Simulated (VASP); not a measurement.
# Cd2P3Cl (C2/c) in VASP: relaxation of cell and atoms with r2SCAN

Aim: the relaxation of cell and atoms of Cd2P3Cl with r2SCAN.

All numbers are computed with VASP 6.6.1; they aren't measurements. Logs are shortened: lines on timing, memory, paths and dates and some standing lists are left out, and cuts for length are marked.

## (1) The cell of the first run

Symmetry: C2/c, No. 15, monoclinic system. Conventional cell: a = 8.036 Å, b = 9.060 Å, c = 7.594 Å, α = 90.00°, β = 100.57°, γ = 90.00°. Cd (site symmetry 1) has 3 P at 2.54 to 2.65 Å and 2 Cl at 2.72 to 3.37 Å within 3.4 Å. P (site symmetry 1) has 2 P at 2.18 to 2.19 Å and 2 Cd at 2.57 to 2.65 Å within 2.9 Å. Within 2.9 Å of P (site symmetry 2) lie 2 P at 2.19 Å and 2 Cd at 2.54 Å. Cl (site symmetry 2) has 6 Cd at 2.72 to 3.74 Å and 13 P at 3.81 to 4.09 Å within 4.1 Å.

## (2) Relaxation of cell and atoms, r2SCAN

The input, POSCAR:

```
Cd2P3Cl
1.0
    4.0182262000     -4.5300819000      0.0000000000
    4.0182262000      4.5300819000      0.0000000000
   -1.3925324000      0.0000000000      7.4656220000
Cd P Cl
4 6 2
Direct
    0.5914580000      0.8951623000      0.2867628100
    0.1048377000      0.4085420000      0.2132371900
    0.4085420000      0.1048377000      0.7132371900
    0.8951623000      0.5914580000      0.7867628100
    0.4306631800      0.3386537700      0.0348140900
    0.6613462300      0.5693368200      0.4651859100
    0.5693368200      0.6613462300      0.9651859100
    0.3386537700      0.4306631800      0.5348140900
    0.6952628000      0.3047372000      0.2500000000
    0.3047372000      0.6952628000      0.7500000000
    0.1360698400      0.8639301600      0.2500000000
    0.8639301600      0.1360698400      0.7500000000
```

The input, INCAR.step1:

```
SYSTEM = Cd2P3Cl
PREC = Accurate ; ENCUT = 600
ISMEAR = -1 ; SIGMA = 0.01
LREAL = .FALSE. ; LASPH = .TRUE.
NELM = 80 ; GGA = PE
ALGO = Normal ; EDIFF = 1E-4
LWAVE = .TRUE. ; LCHARG = .FALSE.
KPAR = 4
```

The input, INCAR.step2:

```
SYSTEM = Cd2P3Cl
PREC = Accurate ; ENCUT = 600
EDIFF = 1E-6 ; ISMEAR = -1
SIGMA = 0.01 ; LREAL = .FALSE.
LASPH = .TRUE. ; NELM = 80
ALGO = Normal ; ISIF = 3
LWAVE = .FALSE. ; LCHARG = .FALSE.
METAGGA = R2SCAN ; LMIXTAU = .TRUE.
IBRION = 2 ; NSW = 80
EDIFFG = -0.01 ; ISTART = 1
KPAR = 4
```

The input, KPOINTS:

```
regular mesh
0
G
  5 5 4
  0 0 0
```

Potentials or basis: VASP PAW PBE potentials, release 64 (Cd, P, Cl).

Started as:

```console
cat potpaw_PBE.64/Cd/POTCAR potpaw_PBE.64/P/POTCAR potpaw_PBE.64/Cl/POTCAR > POTCAR
cp INCAR.step1 INCAR
mpirun -np 4 vasp_std > vasp.out
cp INCAR.step2 INCAR
mpirun -np 4 vasp_std > vasp.out
```

OUTCAR:

```text
SYSTEM = Cd2P3Cl
   PREC = Accurate
   ENCUT = 600
   EDIFF = 1E-6
   ISMEAR = -1
   LREAL = .FALSE.
   LASPH = .TRUE.
   NELM = 80
   ISIF = 3
   METAGGA = R2SCAN
   IBRION = 2
   NSW = 80
   EDIFFG = -0.01
   ISTART = 1

 ion  position               nearest neighbor table
   1  0.591  0.895  0.287-   9 2.54   6 2.57   7 2.65  11 2.72   3 3.68
   2  0.105  0.409  0.213-   9 2.54   5 2.57   8 2.65  11 2.72   4 3.68
   3  0.409  0.105  0.713-  10 2.54   8 2.57   5 2.65  12 2.72   1 3.68
   4  0.895  0.591  0.787-  10 2.54   7 2.57   6 2.65  12 2.72   2 3.68
   5  0.431  0.339  0.035-   7 2.18   9 2.19   2 2.57   3 2.65
   6  0.661  0.569  0.465-   8 2.18   9 2.19   1 2.57   4 2.65
   7  0.569  0.661  0.965-   5 2.18  10 2.19   4 2.57   1 2.65
   8  0.339  0.431  0.535-   6 2.18  10 2.19   3 2.57   2 2.65
   9  0.695  0.305  0.250-   5 2.19   6 2.19   1 2.54   2 2.54
  10  0.305  0.695  0.750-   7 2.19   8 2.19   3 2.54   4 2.54
  11  0.136  0.864  0.250-   1 2.72   2 2.72
  12  0.864  0.136  0.750-   3 2.72   4 2.72

  LATTYP: Found a base centered monoclinic cell.
 ALAT       =     8.0364524000
 B/A-ratio  =     1.1273834957
 C/A-ratio  =     0.9449920143
 COS(beta)  =    -0.1833634592

  Lattice vectors:

 A1 = (   4.0182262000,  -4.5300819000,   0.0000000000)
 A2 = (   4.0182262000,   4.5300819000,   0.0000000000)
 A3 = (  -1.3925324000,   0.0000000000,   7.4656220000)

Analysis of symmetry for initial positions (statically):
=====================================================================
 Subroutine PRICEL returns:
 Original cell was already a primitive cell.

 Routine SETGRP: Setting up the symmetry group for a
 base centered monoclinic supercell.

 Subroutine GETGRP returns: Found  4 space group operations
 (whereof  2 operations were pure point group operations)
 out of a pool of  4 trial point group operations.

The static configuration has the point symmetry S_2 .
 The point group associated with its full space group is C_2h.

Analysis of symmetry for dynamics (positions and initial velocities):
=====================================================================
 Subroutine PRICEL returns:
 Original cell was already a primitive cell.

 Routine SETGRP: Setting up the symmetry group for a
 base centered monoclinic supercell.

 Subroutine GETGRP returns: Found  4 space group operations
 (whereof  2 operations were pure point group operations)
 out of a pool of  4 trial point group operations.

The dynamic configuration has the point symmetry S_2 .
 The point group associated with its full space group is C_2h.

 Subroutine INISYM returns: Found  4 space group operations
[... 120 lines left out ...]
   NSW    =     80    number of steps for IOM
   IBRION =      2    ionic relax: 0-MD 1-quasi-New 2-CG
   NFREE  =      1    steps in history (QN), initial steepest desc. (CG)
   ISIF   =      3    stress and relaxation
   ISYM   =      2    0-nonsym 1-usesym 2-fastsym
   POTIM  = 0.5000    time-step for ionic-motion
   TEBEG  =    0.0;   TEEND  =   0.0 temperature during run
   PSTRESS=    0.0 pullay stress
   NELECT =      92.0000    total number of electrons
   NUPDOWN=      -1.0000    fix difference up-down
   EMIN   =  10.00;   EMAX   =-10.00  energy-range for DOS
   EFERMI =   0.00;   METHOD = LEGACY
   ISMEAR =    -1;   SIGMA  =   0.01  broadening in eV -4-tet -1-fermi 0-gaus
   EFERMI_NEDOS =   21; number of points for ismear=-14 and -15
   IALGO  =     38    algorithm
   IMIX   =      4    mixing-type and parameters
     AMIX     =   0.40;   BMIX     =  1.00
     AMIX_MAG =   1.60;   BMIX_MAG =  1.00
  volume/ion in A,a.u.               =      22.65       152.85
  Fermi-wavevector in a.u.,A,eV,Ry     =   1.140929  2.156043 17.710963  1.301719
  Thomas-Fermi vector in A             =   2.277630
   LORBIT       =      0    0 simple, 1 ext, 2 COOP (PROOUT), +10 PAW based schemes
   METAGGA = R2SCAN    functional components
   LHFCALC =     F    Hartree Fock is set to
   AEXX    =    0.0000 exact exchange contribution
   IVDW    =     0    specifies the selected vdW correction
   LEPSILON=     F    determine dielectric tensor
   LRPA    =     F    only Hartree local field effects (RPA)
 conjugate gradient relaxation of ions
 non-spin polarized calculation
  energy-cutoff  :      600.00
  volume of cell :      271.79
 maximum number of plane-waves:      9096
   NGX = 25   NGY = 25   NGZ = 31

--------------------------------------- Ionic step        1  -------------------------------------------

 number of electron      92.0000011 magnetization

 Free energy of the ion-electron system (eV)
  ---------------------------------------------------
  ext. energy  EPLUGINS =         0.00000000
  ---------------------------------------------------
  free energy    TOTEN  =      -152.17974109 eV

  energy without entropy =     -152.17974109  energy(sigma->0) =     -152.17974109

------------------------ aborting loop because EDIFF is reached ----------------------------------------

  FORCE on cell =-STRESS in cart. coord.  units (eV):
  Direction    XX          YY          ZZ          XY          YZ          ZX
  --------------------------------------------------------------------------------------
  -------------------------------------------------------------------------------------
  Total       -0.0887423     -0.0660770     -0.0943610      0.0000000      0.0000000     -0.0589504
  in kB       -0.5231241     -0.3895151     -0.5562459      0.0000000      0.0000000     -0.3475051
  external PRESSURE =      -0.4896284 kB  Pullay stress =       0.0000000 kB
[... 125 lines left out ...]
--------------------------------------- Ionic step        4  -------------------------------------------

 number of electron      92.0000011 magnetization

 Free energy of the ion-electron system (eV)
  ---------------------------------------------------
  ext. energy  EPLUGINS =         0.00000000
  ---------------------------------------------------
  free energy    TOTEN  =      -152.17990705 eV

  energy without entropy =     -152.17990705  energy(sigma->0) =     -152.17990705

 E-fermi :   3.1128     XC(G=0):  -9.9676

 val. band max:        2.9044295042   @ k =  -0.4000  -0.4000   0.2500
 cond. band min:       4.5063197173   @ k =  -0.2000   0.2000   0.0000
 fundamental gap:      1.6018902132
 Fermi energy:         3.1127749266

 k-point     1 :       0.0000    0.0000    0.0000
  band No.  band energies     occupation
      1     -12.5948      2.00000
      2     -12.5170      2.00000
      3     -11.3561      2.00000
      4      -9.8792      2.00000
      5      -9.6161      2.00000
      6      -6.7468      2.00000
[... 1381 lines left out ...]
     54       7.2857      0.00000
     55       7.4737      0.00000

 [... further k-points ...]
[... 5 lines left out ...]
  --------------------------------------------------------------------------------------
  -------------------------------------------------------------------------------------
  Total        0.0091183     -0.0104658      0.0164918      0.0000000      0.0000000      0.0105487
  in kB        0.0538058     -0.0617571      0.0973155      0.0000000      0.0000000      0.0622460
  external PRESSURE =       0.0297881 kB  Pullay stress =       0.0000000 kB
[... 27 lines left out ...]
  FREE ENERGIE OF THE ION-ELECTRON SYSTEM (eV)
  ---------------------------------------------------
  free  energy   TOTEN  =      -152.1799070459 eV

  energy  without entropy=     -152.1799070459  energy(sigma->0) =     -152.17990705

 reached required accuracy - stopping structural energy minimisation
```

OSZICAR.step1:

```text
N       E                     dE             d eps       ncg     rms          rms(c)
DAV:   1     0.674169178559E+03    0.67417E+03   -0.47019E+04  3630   0.170E+03
DAV:   2     0.811816228695E+01   -0.66605E+03   -0.64665E+03  4037   0.370E+02
DAV:   3    -0.446325625285E+02   -0.52751E+02   -0.52249E+02  4301   0.975E+01
DAV:   4    -0.457401960447E+02   -0.11076E+01   -0.11035E+01  4325   0.134E+01
DAV:   5    -0.457598397318E+02   -0.19644E-01   -0.19638E-01  4285   0.185E+00    0.158E+01
DAV:   6    -0.435188523266E+02    0.22410E+01   -0.54239E+00  4626   0.175E+01    0.114E+01
DAV:   7    -0.434165420330E+02    0.10231E+00   -0.22810E+00  4292   0.594E+00    0.488E+00
DAV:   8    -0.434029809607E+02    0.13561E-01   -0.32711E-01  4055   0.431E+00    0.126E+00
DAV:   9    -0.434013156719E+02    0.16653E-02   -0.47923E-02  4238   0.195E+00    0.295E-01
DAV:  10    -0.434005313876E+02    0.78428E-03   -0.48463E-03  4200   0.516E-01    0.134E-01
DAV:  11    -0.434006444858E+02   -0.11310E-03   -0.16590E-03  4260   0.191E-01    0.837E-02
DAV:  12    -0.434006747822E+02   -0.30296E-04   -0.19208E-04  2623   0.702E-02
   1 F= -.43400675E+02 E0= -.43400675E+02  d E =-.618542E-13
```

Run time: 48 min. Hardware: 4 MPI ranks of Intel Xeon Platinum 8259CL at 2.50GHz (Skylake/Cascade Lake), shared host; peak memory 0.79 GiB.

What came out:

```
Free energy                           : -152.1799 eV
Relaxed volume                        : 22.63 Å³/atom
Relaxed cell                          : a = 6.054 Å, b = 6.054 Å, c = 7.592 Å, α = 97.01°, β = 97.01°, γ = 96.86°
Space group after relaxing (to 0.1 Å) : C2/c (No. 15)
Energy gained by relaxing             : 0.0 meV/atom
Ionic steps                           : 4
Pressure after relaxing               : 0.0 GPa
Largest force after relaxing          : 0.009 eV/Å
Band gap on the k mesh                : 1.60 eV (least direct gap 1.93 eV)
```

Forces in eV/Å, atoms in the order of the input:
```
Cd   0.002 -0.007  0.002
Cd  -0.002 -0.007 -0.002
Cd  -0.002  0.007 -0.002
Cd   0.002  0.007  0.002
P    0.002  0.002 -0.002
P   -0.002  0.002  0.002
P   -0.002 -0.002  0.002
P    0.002 -0.002 -0.002
P    0.000 -0.001  0.000
P    0.000  0.001  0.000
Cl   0.000  0.009  0.000
Cl   0.000 -0.009  0.000
```

The path:
```
step  energy change (eV)  largest force (eV/Å)  pressure (GPa)  volume (Å³)
   1              0.0000                0.0170           -0.05       271.79
   2             -0.0001                0.0132            0.01       271.52
   3             -0.0001                0.0142            0.02       271.50
   4             -0.0002                0.0086            0.00       271.52
```

Final structure:
```
Cd P Cl
1.0
     4.01677   -4.52896   -0.00140
     4.01677    4.52896   -0.00140
    -1.39463    0.00000    7.46310
Cd P Cl
4 6 2
Direct
  0.59163 0.89527 0.28674
  0.10473 0.40837 0.21326
  0.40837 0.10473 0.71326
  0.89527 0.59162 0.78674
  0.43077 0.33852 0.03485
  0.66148 0.56923 0.46515
  0.56923 0.66148 0.96515
  0.33852 0.43077 0.53485
  0.69539 0.30461 0.25000
  0.30461 0.69539 0.75000
  0.13590 0.86410 0.25000
  0.86410 0.13590 0.75000
```

Levels at points of the mesh, in eV from the valence-band top:
```csv
k point,band 43,band 44,band 45,band 46,band 47,band 48,band 49,band 50
"(0.00, 0.00, 0.00)",-2.16,-1.18,-1.06,-0.72,2.13,2.98,3.18,3.49
"(0.00, 0.00, 0.50)",-1.64,-1.64,-0.63,-0.63,2.44,2.44,2.84,2.84
```

Caveat: the PAW data sets were made with another functional, which shifts forces and pressure a little.
